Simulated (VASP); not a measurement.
# SrCo2P2 (I4/mmm) in VASP: single point with PBE

Aim: the single point of SrCo2P2 with PBE.

All numbers are computed with VASP 6.6.1; they aren't measurements. Logs are shortened: lines on timing, memory, paths and dates and some standing lists are left out, and cuts for length are marked.

### Step 1. Starting point

The structure is tetragonal, space group I4/mmm (No. 139). The conventional cell has a = 3.642 Å, b = 3.642 Å, c = 11.085 Å, α = 90.00°, β = 90.00°, γ = 90.00°. Sr (site symmetry 4/mmm) has 8 P at 3.02 Å and 8 Co at 3.32 Å as nearest neighbours. Around Co (site symmetry -4m2) lie 4 P at 2.18 Å. P (site symmetry 4mm) has 4 Co at 2.18 Å as nearest neighbours.

### Step 2. Single point, PBE

The input, INCAR:

```
SYSTEM = SrCo2P2
ALGO = Fast
EDIFF = 1E-6
ENCUT = 520
GGA = PE
ISIF = 2
ISMEAR = 0
LASPH = .True.
LCHARG = .False.
LREAL = .False.
LWAVE = .False.
NBANDS = 27
NELM = 100
PREC = Accurate
SIGMA = 0.05
```

The input, KPOINTS:

```
k-points
0
Gamma
  12 12 12
  0 0 0
```

The input, POSCAR:

```
SrCo2P2
1.0
   -1.8212312547      1.8212312547      5.5426176461
    1.8212312547     -1.8212312547      5.5426176461
    1.8212312547      1.8212312547     -5.5426176461
Sr Co P
1 2 2
Direct
    0.0000000000      0.0000000000      0.0000000000
    0.7500000000      0.2500000000      0.5000000000
    0.2500000000      0.7500000000      0.5000000000
    0.3573381246      0.3573381246      0.0000000000
    0.6426618754      0.6426618754      0.0000000000
```

Potentials or basis: VASP PAW PBE potentials, release 64 (Sr_sv, Co, P).

The run is started by

```bash
cat potpaw_PBE.64/Sr_sv/POTCAR potpaw_PBE.64/Co/POTCAR potpaw_PBE.64/P/POTCAR > POTCAR
mpirun -np 1 vasp_std > vasp.out
```

OUTCAR:

```text
SYSTEM = SrCo2P2
   EDIFF = 1E-6
   ENCUT = 520
   GGA = PE
   ISIF = 2
   ISMEAR = 0
   LASPH = .True.
   LREAL = .False.
   NELM = 100
   PREC = Accurate

 ion  position               nearest neighbor table
   1  0.000  0.000  0.000-   5 3.02   5 3.02   5 3.02   4 3.02   5 3.02   4 3.02   4 3.02   4 3.02
                             2 3.32   3 3.32   2 3.32   3 3.32   2 3.32   2 3.32   3 3.32   3 3.32
   2  0.750  0.250  0.500-   4 2.18   5 2.18   4 2.18   5 2.18   3 2.58   3 2.58   3 2.58   3 2.58
                             1 3.32   1 3.32   1 3.32   1 3.32
   3  0.250  0.750  0.500-   4 2.18   5 2.18   4 2.18   5 2.18   2 2.58   2 2.58   2 2.58   2 2.58
                             1 3.32   1 3.32   1 3.32   1 3.32
   4  0.357  0.357  0.000-   3 2.18   2 2.18   2 2.18   3 2.18   1 3.02   1 3.02   1 3.02   1 3.02
                             1 3.96
   5  0.643  0.643  0.000-   3 2.18   2 2.18   2 2.18   3 2.18   1 3.02   1 3.02   1 3.02   1 3.02
                             1 3.96

  LATTYP: Found a body centered tetragonal cell.
 ALAT       =     3.6424625094
 C/A-ratio  =     3.0433354533

  Lattice vectors:

 A1 = (  -1.8212312547,   1.8212312547,   5.5426176461)
 A2 = (   1.8212312547,  -1.8212312547,   5.5426176461)
 A3 = (   1.8212312547,   1.8212312547,  -5.5426176461)

Analysis of symmetry for initial positions (statically):
=====================================================================
 Subroutine PRICEL returns:
 Original cell was already a primitive cell.

 Routine SETGRP: Setting up the symmetry group for a
 body centered tetragonal supercell.

 Subroutine GETGRP returns: Found 16 space group operations
 (whereof 16 operations were pure point group operations)
 out of a pool of 16 trial point group operations.

The static configuration has the point symmetry D_4h.

Analysis of symmetry for dynamics (positions and initial velocities):
=====================================================================
 Subroutine PRICEL returns:
 Original cell was already a primitive cell.

 Routine SETGRP: Setting up the symmetry group for a
 body centered tetragonal supercell.

 Subroutine GETGRP returns: Found 16 space group operations
 (whereof 16 operations were pure point group operations)
 out of a pool of 16 trial point group operations.

The dynamic configuration has the point symmetry D_4h.

 Subroutine INISYM returns: Found 16 space group operations
 (whereof 16 operations are pure point group operations),
 and found     1 'primitive' translations

----------------------------------------------------------------------------------------

                                     Primitive cell

  volume of cell :      73.5369

  direct lattice vectors                    reciprocal lattice vectors
    -1.821231255  1.821231255  5.542617646     0.000000000  0.274539545  0.090210083
     1.821231255 -1.821231255  5.542617646     0.274539545  0.000000000  0.090210083
     1.821231255  1.821231255 -5.542617646     0.274539545  0.274539545  0.000000000

  length of vectors
     6.111822718  6.111822718  6.111822718     0.288980658  0.288980658  0.388257548

  position of ions in fractional coordinates (direct lattice)
     0.000000000  0.000000000  0.000000000
     0.750000000  0.250000000  0.500000000
     0.250000000  0.750000000  0.500000000
     0.357338125  0.357338125  0.000000000
     0.642661875  0.642661875  0.000000000

  ion indices of the primitive-cell ions
   primitive index   ion index
                 1           1
                 2           2
                 3           3
                 4           4
                 5           5

----------------------------------------------------------------------------------------

 KPOINTS: k-points

Automatic generation of k-mesh.
 Grid dimensions read from file:
 generate k-points for:   12   12   12

 Generating k-lattice:

  Cartesian coordinates                     Fractional coordinates (reciprocal lattice)
     0.000000000  0.022878295  0.007517507     0.083333333  0.000000000 -0.000000000
     0.022878295  0.000000000  0.007517507     0.000000000  0.083333333 -0.000000000
     0.022878295  0.022878295  0.000000000     0.000000000  0.000000000  0.083333333

  Length of vectors
     0.024081722  0.024081722  0.032354796

  Shift w.r.t. Gamma in fractional coordinates (k-lattice)
     0.000000000  0.000000000  0.000000000

 Subroutine IBZKPT returns following result:
 ===========================================

 Found    163 irreducible k-points:

 Following reciprocal coordinates:
            Coordinates               Weight
  0.000000  0.000000  0.000000      1.000000
  0.083333  0.000000 -0.000000      8.000000
  0.166667  0.000000 -0.000000      8.000000
  0.250000  0.000000 -0.000000      8.000000
  0.333333  0.000000 -0.000000      8.000000
  0.416667  0.000000 -0.000000      8.000000
[... 16 lines left out ...]
  0.500000  0.166667 -0.000000     16.000000
 -0.416667  0.166667  0.000000     16.000000
 [... further k-points ...]
   k-points           NKPTS =    163   k-points in BZ     NKDIM =    163   number of bands    NBANDS=     27
   number of dos      NEDOS =    301   number of ions     NIONS =      5
   total plane-waves  NPLWV = 110592
   dimension x,y,z NGX =    48 NGY =   48 NGZ =   48
   dimension x,y,z NGXF=    96 NGYF=   96 NGZF=   96
   ions per type =               1   2   2
   NGX,Y,Z   is equivalent  to a cutoff of  13.06, 13.06, 13.06 a.u.
   NGXF,Y,Z  is equivalent  to a cutoff of  26.11, 26.11, 26.11 a.u.
 SYSTEM =  SrCo2P2
   PREC   = accura    normal or accurate (medium, high low for compatibility)
   ISTART =      0    job   : 0-new  1-cont  2-samecut
   ICHARG =      2    charge: 1-file 2-atom 10-const
   ISPIN  =      1    spin polarized calculation?
   LNONCOLLINEAR =      F non collinear calculations
   LSORBIT =      F    spin-orbit coupling
   LASPH  =      T    aspherical Exc in radial PAW
   ENCUT  =  520.0 eV  38.22 Ry    6.18 a.u.  11.36 11.36 11.36*2*pi/ulx,y,z
   NELM   =    100;   NELMIN=  2; NELMDL= -5     # of ELM steps
   EDIFF  = 0.1E-05   stopping-criterion for ELM
   LREAL  =      F    real-space projection
   EDIFFG = 0.1E-04   stopping-criterion for IOM
   NSW    =      0    number of steps for IOM
   IBRION =     -1    ionic relax: 0-MD 1-quasi-New 2-CG
   NFREE  =      0    steps in history (QN), initial steepest desc. (CG)
   ISIF   =      2    stress and relaxation
   ISYM   =      2    0-nonsym 1-usesym 2-fastsym
   POTIM  = 0.5000    time-step for ionic-motion
   TEBEG  =    0.0;   TEEND  =   0.0 temperature during run
   PSTRESS=    0.0 pullay stress
   NELECT =      38.0000    total number of electrons
   NUPDOWN=      -1.0000    fix difference up-down
   EMIN   =  10.00;   EMAX   =-10.00  energy-range for DOS
   EFERMI =   0.00;   METHOD = LEGACY
   ISMEAR =     0;   SIGMA  =   0.05  broadening in eV -4-tet -1-fermi 0-gaus
   EFERMI_NEDOS =   21; number of points for ismear=-14 and -15
   IALGO  =     68    algorithm
   IMIX   =      4    mixing-type and parameters
     AMIX     =   0.40;   BMIX     =  1.00
     AMIX_MAG =   1.60;   BMIX_MAG =  1.00
  volume/ion in A,a.u.               =      14.71        99.25
  Fermi-wavevector in a.u.,A,eV,Ry     =   1.313715  2.482560 23.481558  1.725846
  Thomas-Fermi vector in A             =   2.444018
   LORBIT       =      0    0 simple, 1 ext, 2 COOP (PROOUT), +10 PAW based schemes
   GGA     = PE    functional components
   LHFCALC =     F    Hartree Fock is set to
   AEXX    =    0.0000 exact exchange contribution
   IVDW    =     0    specifies the selected vdW correction
   LEPSILON=     F    determine dielectric tensor
   LRPA    =     F    only Hartree local field effects (RPA)
 non-spin polarized calculation
 RMM-DIIS sequential band-by-band and
 Gauss-broadening in eV      SIGMA  =   0.05
  energy-cutoff  :      520.00
  volume of cell :       73.54
 maximum number of plane-waves:      2006
 NGX is ok and might be reduce to    48
   NGX = 23   NGY = 23   NGZ = 23

 number of electron      38.0000002 magnetization

 Free energy of the ion-electron system (eV)
  ---------------------------------------------------
  ext. energy  EPLUGINS =         0.00000000
  ---------------------------------------------------
  free energy    TOTEN  =       -30.33099936 eV

  energy without entropy =      -30.32705086  energy(sigma->0) =      -30.32902511

 E-fermi :   8.5372     XC(G=0): -11.5774

 val. band max:        8.5295721669   @ k =  -0.4167   0.5000   0.3333
 cond. band min:       8.5378088999   @ k =  -0.1667   0.1667   0.0000
 fundamental gap:      0.0082367330
 Fermi energy:         8.5371915097

 k-point     1 :       0.0000    0.0000    0.0000
  band No.  band energies     occupation
      1     -26.3913      2.00000
      2      -8.6722      2.00000
      3      -8.3568      2.00000
      4      -8.3568      2.00000
      5      -4.7376      2.00000
      6      -2.1062      2.00000
[... 19 lines left out ...]
     26      13.8819      0.00000
     27      14.3081      0.00000

 k-point     2 :       0.0833    0.0000   -0.0000
  band No.  band energies     occupation
      1     -26.3883      2.00000
      2      -8.6633      2.00000
      3      -8.4134      2.00000
      4      -8.3519      2.00000
      5      -4.6458      2.00000
      6      -2.1344      2.00000
[... 19 lines left out ...]
     26      13.7839      0.00000
     27      14.4604      0.00000

 k-point     3 :       0.1667    0.0000   -0.0000
  band No.  band energies     occupation
      1     -26.3802      2.00000
      2      -8.6388      2.00000
      3      -8.5598      2.00000
      4      -8.3386      2.00000
      5      -4.3909      2.00000
      6      -2.2129      2.00000
[... 19 lines left out ...]
     26      14.3470      0.00000
     27      14.5558      0.00000

 k-point     4 :       0.2500    0.0000   -0.0000
  band No.  band energies     occupation
      1     -26.3690      2.00000
      2      -8.7475      2.00000
      3      -8.6008      2.00000
      4      -8.3203      2.00000
      5      -4.0224      2.00000
      6      -2.3285      2.00000
[... 19 lines left out ...]
     26      14.3759      0.00000
     27      14.4754      0.00000

 k-point     5 :       0.3333    0.0000   -0.0000
  band No.  band energies     occupation
      1     -26.3578      2.00000
      2      -8.9199      2.00000
      3      -8.5624      2.00000
      4      -8.3019      2.00000
      5      -3.6036      2.00000
      6      -2.4714      2.00000
[... 19 lines left out ...]
     26      13.6444      0.00000
     27      14.5379      0.00000

 k-point     6 :       0.4167    0.0000   -0.0000
  band No.  band energies     occupation
      1     -26.3496      2.00000
      2      -9.0394      2.00000
      3      -8.5325      2.00000
      4      -8.2884      2.00000
      5      -3.2053      2.00000
      6      -2.6446      2.00000
[... 444 lines left out ...]
      1     -26.3473      2.00000
      2      -8.8727      2.00000
      3      -8.5407      2.00000
      4      -8.4612      2.00000
      5      -3.3839      2.00000
      6      -2.4465      2.00000
[... 19 lines left out ...]
     26      14.0212      0.00000
     27      14.4831      0.00000

 k-point    22 :       0.4167    0.1667   -0.0000
  band No.  band energies     occupation
      1     -26.3392      2.00000
      2      -8.9859      2.00000
      3      -8.5095      2.00000
      4      -8.4414      2.00000
      5      -3.0466      2.00000
      6      -2.5748      2.00000
[... 19 lines left out ...]
     26      14.1273      0.00000
     27      14.5032      0.00000

 k-point    23 :       0.5000    0.1667   -0.0000
  band No.  band energies     occupation
      1     -26.3363      2.00000
      2      -9.0272      2.00000
      3      -8.4950      2.00000
      4      -8.4341      2.00000
      5      -2.8007      2.00000
      6      -2.7435      2.00000
[... 19 lines left out ...]
     26      13.9971      0.00000
     27      14.5770      0.00000

 k-point    24 :      -0.4167    0.1667    0.0000
  band No.  band energies     occupation
      1     -26.3393      2.00000
      2      -8.9880      2.00000
      3      -8.5015      2.00000
      4      -8.4417      2.00000
      5      -3.1021      2.00000
      6      -2.5201      2.00000
[... 19 lines left out ...]
     26      13.9126      0.00000
     27      14.8115      0.00000

 [... further k-points ...]

------------------------ aborting loop because EDIFF is reached ----------------------------------------

  FORCE on cell =-STRESS in cart. coord.  units (eV):
  Direction    XX          YY          ZZ          XY          YZ          ZX
  --------------------------------------------------------------------------------------
  -------------------------------------------------------------------------------------
  Total        5.9677267      5.9677267      5.8992692      0.0000000      0.0000000      0.0000000
  in kB      130.0212716    130.0212716    128.5297591      0.0000000      0.0000000      0.0000000
  external PRESSURE =     129.5241008 kB  Pullay stress =       0.0000000 kB

 VOLUME and BASIS-vectors are now :
 -----------------------------------------------------------------------------
  energy-cutoff  :      520.00
  volume of cell :       73.54
      direct lattice vectors                 reciprocal lattice vectors
    -1.821231255  1.821231255  5.542617646     0.000000000  0.274539545  0.090210083
     1.821231255 -1.821231255  5.542617646     0.274539545  0.000000000  0.090210083
     1.821231255  1.821231255 -5.542617646     0.274539545  0.274539545  0.000000000

 POSITION                                       TOTAL-FORCE (eV/Angst)
 -----------------------------------------------------------------------------------
      0.00000      0.00000      0.00000        -0.000000     -0.000000     -0.000000
     -0.00000      1.82123      2.77131        -0.000000     -0.000000     -0.000000
      1.82123     -0.00000      2.77131        -0.000000     -0.000000     -0.000000
      0.00000      0.00000      3.96118         0.000000      0.000000     -0.038031
      0.00000      0.00000      7.12406         0.000000      0.000000      0.038031
 -----------------------------------------------------------------------------------
    total drift:                                0.000000     -0.000000      0.000000

  FREE ENERGIE OF THE ION-ELECTRON SYSTEM (eV)
  ---------------------------------------------------
  free  energy   TOTEN  =       -30.3309993581 eV

  energy  without entropy=      -30.3270508626  energy(sigma->0) =      -30.32902511
```

It took 20 min on 1 thread of Intel Xeon Platinum 8559C (Emerald Rapids), shared host; peak memory 0.56 GiB.

Results:

```yaml
Free_energy: -30.3310 eV
Pressure: 13.0 GPa
Largest_force: 0.038 eV/Å
Band_gap_on_the_k_mesh: none (metal or under the smearing width)
```

Forces in eV/Å, atoms in the order of the input:
```
Sr   0.000  0.000  0.000
Co   0.000  0.000  0.000
Co   0.000  0.000  0.000
P    0.000  0.000 -0.038
P    0.000  0.000  0.038
```

Stress tensor (GPa, compression positive):
```
13.00  0.00  0.00
 0.00 13.00  0.00
 0.00  0.00 12.85
```

Levels at points of the mesh, in eV from the Fermi level:
```tsv
k point	band 17	band 18	band 19	band 20	band 21	band 22
(0.00, 0.00, 0.00)	-0.86	-0.86	-0.29	0.49	2.22	2.22
(0.50, 0.00, 0.00)	-1.87	-1.64	0.49	0.50	0.65	1.78
(0.50, 0.50, 0.00)	-1.43	-1.42	-1.41	-1.35	0.08	0.13
(0.50, 0.50, 0.50)	-0.63	-0.63	-0.29	0.06	1.32	2.25
```

Spin polarisation is off, so any magnetic state and its effect on volume and gap are missing.
